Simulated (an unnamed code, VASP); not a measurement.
# GaP: VASP beside the unnamed code, part 2 of 2

One calculation is typed for both programs; each brings its own data sets and cutoff. How far apart do they land?  The cell comes out of the VASP series on this material, whose earlier steps may have relaxed, scaled or displaced it; both programs get it as it stands.

VASP 6.6.1 and the unnamed code.

So far: The structure; the unnamed code: relaxation of cell and atoms, PBEsol with D3(BJ); VASP: relaxation of cell and atoms, PBEsol with D3(BJ).

### 4. Side by side

Known differences besides the PAW data sets themselves: both relaxations stop at a tolerance, which leaves soft axes loose, and VASP keeps its plane-wave basis; the cutoff is 420 eV in the unnamed code and 450 eV in VASP; the unnamed code makes its cores anew for this functional, VASP keeps those of its PBE data sets; VASP leaves aspherical gradient terms in its spheres out (LASPH is not set), the unnamed code keeps them; the unnamed code adds a Pulay correction to the stress that steers its cell, VASP none. Total energies have different zeros and are not compared.

The two programs side by side:

| quantity | unnamed code | VASP | difference |
| --- | --- | --- | --- |
| volume (Å³) | 78.25 | 78.12 | +0.16 % |
| edge a after relaxation, in the typed setting (Å) | 3.798 | 3.796 | +0.06 % |
| edge c after relaxation, in the typed setting (Å) | 6.264 | 6.261 | +0.05 % |

The walks stopped with 0.05 GPa left in the unnamed code and 0.01 GPa in VASP; each walk ends within a tolerance, so the volume difference is uncertain by about these residues over the bulk modulus, most in soft cells.

### 5. VASP: zone-centre phonons, PBEsol with D3(BJ)

Second derivatives magnify differences that forces hide, and they need a tight electronic threshold.

INCAR reads:

```
SYSTEM = GaP
PREC = Accurate
ENCUT = 450
EDIFF = 1E-08
NELM = 100
ISMEAR = 0
SIGMA = 0.03
LREAL = .FALSE.
ALGO = Normal
GGA = PS
IVDW = 12
NBANDS = 24
LORBIT = 11
LWAVE = .FALSE.
LCHARG = .FALSE.
KPAR = 8
IBRION = 6
NFREE = 2
POTIM = 0.015
NSW = 1
ISIF = 2
```

POSCAR reads:

```
GaP
1.0
    3.7958235707      0.0000000000      0.0000000000
   -1.8979117853      3.2872796405      0.0000000000
    0.0000000000      0.0000000000      6.2607436257
Ga P
2 2
Direct
    0.3333333333      0.6666666667      0.0001473411
    0.6666666667      0.3333333333      0.5001473411
    0.3333333333      0.6666666667      0.3738526589
    0.6666666667      0.3333333333      0.8738526589
```

KPOINTS reads:

```
Automatic mesh
0
Gamma
10 10 6
0 0 0
```

The projector-augmented-wave data sets are Ga_d and P (PBE family, release 64).

On the command line:

```bash
$ mpirun -np 8 vasp_std
```

Numbers of over 12 decimals in the logs are rounded to 6 here.

What it wrote:

```text
[banner, memory and clock lines left out]
running    8 mpi-ranks, on    1 nodes
[...]
[... a notice as in an earlier step ...]

 [... a notice as in an earlier step ...]

 LDA part: xc-table for (Slater+PW92), standard interpolation
 POSCAR, INCAR and KPOINTS ok, starting setup
[...]
entering main loop
       N       E                     dE             d eps       ncg     rms          rms(c)
DAV:   1     0.231627132535E+03    0.23163E+03   -0.16333E+04  2704   0.208E+03
DAV:   2     0.464865114297E+01   -0.22698E+03   -0.22093E+03  2992   0.448E+02
DAV:   3    -0.197090100867E+02   -0.24358E+02   -0.24167E+02  3368   0.118E+02
DAV:   4    -0.203827728977E+02   -0.67376E+00   -0.67320E+00  3392   0.218E+01
[...]
DAV:  16    -0.197969576390E+02    0.29841E-07   -0.21090E-08  2392   0.215E-03    0.298E-03
DAV:  17    -0.197969575927E+02    0.46308E-07   -0.46088E-08  2768   0.203E-03    0.174E-04
DAV:  18    -0.197969575955E+02   -0.27467E-08   -0.61551E-09  1712   0.106E-03
   1 F= -.20963292E+02 E0= -.20963292E+02  d E =-.704326E-22
[... from here on, the cycles between the ionic steps are left out ...]
   2 F= -.20962123E+02 E0= -.20962123E+02  d E =-.417252E-20
   3 F= -.20962122E+02 E0= -.20962122E+02  d E =-.421797E-20
   4 F= -.20961871E+02 E0= -.20961871E+02  d E =-.477297E-18
   5 F= -.20961918E+02 E0= -.20961918E+02  d E =-.532263E-12
   6 F= -.20962075E+02 E0= -.20962075E+02  d E =-.119687E-21
   7 F= -.20962075E+02 E0= -.20962075E+02  d E =-.119047E-21
   8 F= -.20961817E+02 E0= -.20961817E+02  d E =-.186664E-12
   9 F= -.20961771E+02 E0= -.20961771E+02  d E =-.123296E-18
 Finite differences progress:
  Degree of freedom:   4/  4
  Displacement:        2/  2
  Total:               8/  8
```

OUTCAR, selected parts (step 5):

```text
 Edisp (eV)   -1.16637

 Edisp (eV)   -1.16630

  Total      -0.07484    -0.07484     0.15102    -0.00000     0.00000    -0.00000
  in kB      -1.53492    -1.53492     3.09733    -0.00000     0.00000    -0.00000
  external pressure =        0.01 kB  Pullay stress =        0.00 kB

 POSITION                                       TOTAL-FORCE (eV/Angst)
 -----------------------------------------------------------------------------------
     -0.00000      2.19152      0.00092        -0.000000     -0.000000     -0.101054
      1.89791      1.09576      3.13129         0.000000     -0.000000     -0.061118
     -0.00000      2.19152      2.32560        -0.000000      0.000000      0.204010
      1.89791      1.09576      5.47097        -0.000000      0.000000     -0.041837
 -----------------------------------------------------------------------------------
    total drift:                               -0.000000      0.000000     -0.000159

  FREE ENERGIE OF THE ION-ELECTRON SYSTEM (eV)
  ---------------------------------------------------
  free  energy   TOTEN  =       -20.9617712222 eV

  energy  without entropy=      -20.9617712222  energy(sigma->0) =      -20.96177122

[... 1 part as in an earlier step ...]

[... 2 further parts left out ...]
[key lines of the parts left out:]
E-fermi :   5.2351
```

### 6. The unnamed code: zone-centre phonons, PBEsol with D3(BJ)

The same cell, functional, mesh and smearing now go to the unnamed code, which takes its cutoff from its data sets.

input.yaml reads:

```yaml
crystal:
  lattice:
    - [3.7958235707, 0.0, 0.0]
    - [-1.8979117853, 3.2872796405, 0.0]
    - [0.0, 0.0, 6.2607436257]
  atoms:
    - { symbol: Ga, position: [0.3333333333, 0.6666666667, 0.0001473411] }
    - { symbol: Ga, position: [0.6666666667, 0.3333333333, 0.5001473411] }
    - { symbol: P, position: [0.3333333333, 0.6666666667, 0.3738526589] }
    - { symbol: P, position: [0.6666666667, 0.3333333333, 0.8738526589] }
hamiltonian:
  xc: pbesol
  pseudopotentials: { kind: paw }
  dispersion: d3bj
kpoints:
  mp_grid: { grid: [10, 10, 6] }
scf:
  occupations: { method: gaussian, width: 0.03 }
phonons:
  method: dfpt
  qpoints: [[0, 0, 0]]
```

On the command line:

```bash
$ dft run input.yaml --threads 4 --pin off --max-ram 9216MiB --backend cpu --events-out ev --progress --plain --runs-dir out
```

What it wrote:

```text
[...]
Crystal: 4 atoms, lattice volume = 78.121 Å³
Basis set: ecut = 420 eV, 1521 PW (Γ), exchange–correlation on 54×54×96 points (8 copies of the dense FFT grid, shifted against one another)
Bands: 22, of which v1, the nominal top of the filled ones, is band 18 counted from 1 (17 counted from 0)
Symmetry: 12 space group operations
k-points: 172 of 600 (irreducible under 2 space group operations, time reversal used)
[...]
non-analytic LO–TO correction: not included (Born effective charges unavailable; polar crystals: no LO–TO splitting at Γ)
--- Phonons (arbitrary-q DFPT): 1 explicit q-point ---
  q = [0, 0, 0] (of the zone-centre solve; hermiticity 4.07e-6, symmetrization 2.34e-6): -0.00 0.00 0.00 71.46 71.46 234.01 363.03 363.03 367.55 370.40 370.40 380.37
  sum rule: each row above includes the acoustic sum rule's correction from the zone centre's row sums; it moved no ω² by more than (0.74 cm⁻¹)²
[key lines of the parts left out:]
SCF converged after 9 iterations
Free energy (F): -8969.229807 eV
Fermi energy:    8.240962 eV
```

The job ended after 34 s (4 threads of Arm Neoverse V2, shared host; peak memory 1.3 GiB; 2.2 min of CPU time).

### 7. Side by side

What differs besides the data sets and the points named for the pairs above, as far as they apply: the unnamed code takes the dispersion share of the force constants at frozen C6 weights, VASP differentiates the full forces; VASP uses finite displacements, the unnamed code perturbation theory. Total energies have different zeros and are not compared.

The two programs side by side:

| quantity | unnamed code | VASP | difference |
| --- | --- | --- | --- |
| mode 4 to 5 (cm⁻¹) | 71.5 | 71.9 | -0.65 % |
| mode 6 (cm⁻¹) | 234.0 | 233.5 | +0.22 % |
| mode 7 to 8 (cm⁻¹) | 363.0 | 360.7 | +0.63 % |
| mode 9 (cm⁻¹) | 367.6 | 365.3 | +0.61 % |
| mode 10 to 11 (cm⁻¹) | 370.4 | 368.3 | +0.58 % |
| mode 12 (cm⁻¹) | 380.4 | 379.5 | +0.24 % |

### 8. VASP: relaxation of cell and atoms, r2SCAN

The relaxed volume is the usual yardstick between codes: its relative difference is about their pressure difference at one cell divided by the bulk modulus. The cell compared in this pair holds 80.94 Å³, against 78.12 Å³ for the pair before.

INCAR reads:

```
SYSTEM = GaP
PREC = Accurate
ENCUT = 450
EDIFF = 1E-07
NELM = 100
ISMEAR = 0
SIGMA = 0.03
LREAL = .FALSE.
ALGO = Normal
METAGGA = R2SCAN
LASPH = .TRUE.
NBANDS = 24
LORBIT = 11
LWAVE = .FALSE.
LCHARG = .FALSE.
KPAR = 8
IBRION = 2
NSW = 50
ISIF = 3
EDIFFG = -0.002
```

POSCAR reads:

```
GaP
1.0
    3.8417188846      0.0000000000      0.0000000000
   -1.9208594423      3.3270261483      0.0000000000
    0.0000000000      0.0000000000      6.3329327300
Ga P
2 2
Direct
    0.3333333333      0.6666666667      0.0000544900
    0.6666666667      0.3333333333      0.5000544900
    0.3333333333      0.6666666667      0.3739455100
    0.6666666667      0.3333333333      0.8739455100
```

KPOINTS is that of step 5.

On the command line:

```bash
$ mpirun -np 8 vasp_std
```

What it wrote:

```text
[banner, memory and clock lines left out]
running    8 mpi-ranks, on    1 nodes
[...]
[... a notice as in an earlier step ...]

 [... a notice as in an earlier step ...]

 LDA part: xc-table for (None), standard interpolation
 POSCAR, INCAR and KPOINTS ok, starting setup
[...]
entering main loop
       N       E                     dE             d eps       ncg     rms          rms(c)
DAV:   1     0.206146578023E+03    0.20615E+03   -0.16657E+04  2696   0.211E+03
DAV:   2    -0.224654857414E+02   -0.22861E+03   -0.22240E+03  2976   0.457E+02
DAV:   3    -0.467520205390E+02   -0.24287E+02   -0.23995E+02  3328   0.120E+02
DAV:   4    -0.474294055612E+02   -0.67739E+00   -0.67660E+00  3288   0.222E+01
[...]
DAV:  15    -0.428878936081E+02   -0.44747E-06   -0.28337E-08  1808   0.237E-03    0.130E-03
DAV:  16    -0.428878937437E+02   -0.13565E-06   -0.65347E-09  1752   0.957E-04    0.104E-04
DAV:  17    -0.428878937834E+02   -0.39712E-07   -0.20607E-09  1608   0.421E-04
   1 F= -.42887894E+02 E0= -.42887894E+02  d E =-.428879E+02
[... from here on, the cycles between the ionic steps are left out ...]
   2 F= -.42887902E+02 E0= -.42887902E+02  d E =-.822930E-05
   3 F= -.42887902E+02 E0= -.42887902E+02  d E =-.822727E-05
   4 F= -.42887902E+02 E0= -.42887902E+02  d E =-.783602E-05
   5 F= -.42887902E+02 E0= -.42887902E+02  d E =-.761945E-06
 trial-energy change:   -0.000001  1 .order   -0.000001   -0.000001   -0.000000
 step:   1.2348(harm=  1.2348)  dis= 0.00011  next Energy=   -42.887902 (dE=-0.531E-06)
 reached required accuracy - stopping structural energy minimisation
```

Parts of OUTCAR (step 8):

```text
  Total        0.0000523      0.0000523      0.0012582      0.0000000      0.0000000      0.0000000
  in kB        0.0010348      0.0010348      0.0249104      0.0000000      0.0000000      0.0000000
  external PRESSURE =       0.0089933 kB  Pullay stress =       0.0000000 kB

 POSITION                                       TOTAL-FORCE (eV/Angst)
 -----------------------------------------------------------------------------------
     -0.00000      2.21757      0.00038         0.000000     -0.000000      0.000433
      1.92048      1.10879      3.16736        -0.000000      0.000000      0.000433
     -0.00000      2.21757      2.36852         0.000000      0.000000     -0.000433
      1.92048      1.10879      5.53550         0.000000      0.000000     -0.000433
 -----------------------------------------------------------------------------------
    total drift:                                0.000001      0.000002     -0.015136

  FREE ENERGIE OF THE ION-ELECTRON SYSTEM (eV)
  ---------------------------------------------------
  free  energy   TOTEN  =       -42.8879023814 eV

  energy  without entropy=      -42.8879023814  energy(sigma->0) =      -42.88790238

[... 2 parts as in an earlier step ...]

[... 2 further parts left out ...]
[key lines of the parts left out:]
E-fermi :   4.7057
```

### 9. The unnamed code: relaxation of cell and atoms, r2SCAN

The same cell, functional, mesh and smearing now go to the unnamed code, which takes its cutoff from its data sets.

input.yaml reads:

```yaml
crystal:
  lattice:
    - [3.8417188846, 0.0, 0.0]
    - [-1.9208594423, 3.3270261483, 0.0]
    - [0.0, 0.0, 6.33293273]
  atoms:
    - { symbol: Ga, position: [0.3333333333, 0.6666666667, 5.449e-05] }
    - { symbol: Ga, position: [0.6666666667, 0.3333333333, 0.50005449] }
    - { symbol: P, position: [0.3333333333, 0.6666666667, 0.37394551] }
    - { symbol: P, position: [0.6666666667, 0.3333333333, 0.87394551] }
hamiltonian:
  xc: r2scan
  pseudopotentials: { kind: paw }
kpoints:
  mp_grid: { grid: [10, 10, 6] }
scf:
  occupations: { method: gaussian, width: 0.03 }
relax:
  f_tol: 0.01
  max_steps: 60
  cell: { stress_tol: 0.05 }
output:
  forces: true
  stress: true
```

On the command line:

```bash
$ dft run input.yaml --threads 4 --pin off --max-ram 9216MiB --backend cpu --events-out ev --progress --plain --runs-dir out
```

What it wrote:

```text
[...]
Crystal: 4 atoms, lattice volume = 80.944 Å³
Basis set: ecut = 500 eV, 2033 PW (Γ), exchange–correlation on 120×120×192 points (64 copies of the dense FFT grid, shifted against one another)
Bands: 22, of which v1, the nominal top of the filled ones, is band 18 counted from 1 (17 counted from 0)
Symmetry: 12 space group operations
[...]
--- Relaxed structure (2 steps of the walk, 2 accepted, 1 SCFs on fresh bases) ---
[...]
cell:  # Å, volume = 80.9953 Å³
    - [3.841362, 0.0, 0.0]
    - [-1.920681, 3.326717, 0.0]
    - [0.0, 0.0, 6.338094]
  atoms:
    - { symbol: Ga, position: [0.333333, 0.666667, 0.000146229] }
    - { symbol: Ga, position: [0.666667, 0.333333, 0.500146] }
    - { symbol: P, position: [0.333333, 0.666667, 0.373854] }
    - { symbol: P, position: [0.666667, 0.333333, 0.873854] }
[key lines of the parts left out:]
SCF converged after 6 iterations
Free energy (F): -9100.929493 eV
Fermi energy:    7.873682 eV
P = ⅓ Tr σ = 0.0171 GPa (0.171 kbar)
```

The job ended after 12 s (4 threads; peak memory 0.55 GiB).

### 10. Differences

What differs besides the data sets and the points named for the pairs above, as far as they apply: VASP keeps PBE cores, the unnamed code makes them for the functional; the cutoff is 500 eV in the unnamed code and 450 eV in VASP. Total energies have different zeros and are not compared.

Both answers:

| quantity | unnamed code | VASP | difference |
| --- | --- | --- | --- |
| volume (Å³) | 81.00 | 80.93 | +0.09 % |
| edge a after relaxation, in the typed setting (Å) | 3.841 | 3.841 | +0.01 % |
| edge c after relaxation, in the typed setting (Å) | 6.338 | 6.334 | +0.06 % |

The walks stopped with 0.02 GPa left in the unnamed code and 0.00 GPa in VASP; each walk ends within a tolerance, so the volume difference is uncertain by about these residues over the bulk modulus, most in soft cells.

### 11. Summary of results

```
difference in volume (relaxation of cell and atoms, PBEsol with D3(BJ)) : 0.16 %
difference in mode 4 to 5 (zone-centre phonons, PBEsol with D3(BJ))     : -0.65 %
difference in volume (relaxation of cell and atoms, r2SCAN)             : 0.087 %
```

**Reading.** The difference in mode 4 to 5 is -0.65 % (zone-centre phonons, PBEsol with D3(BJ)), within the 3 % picked in this series as the mark of a large difference. 1 further run on this material is not shown. How closely two codes agree says nothing of how well the functional describes the real material.

[Lines on the potential files, build, host, timing and source positions are cut from VASP's logs without a mark.]

[Logs are printed without paths, hosts, clocks, repeated set-up lines and the standing remarks that a program may print on its own settings, such as how far it seeks lower states.]

[Hosts, paths, dates, database ids (printed as entryN), source tags and the programs' standing remarks are cut or masked in the printed files.]
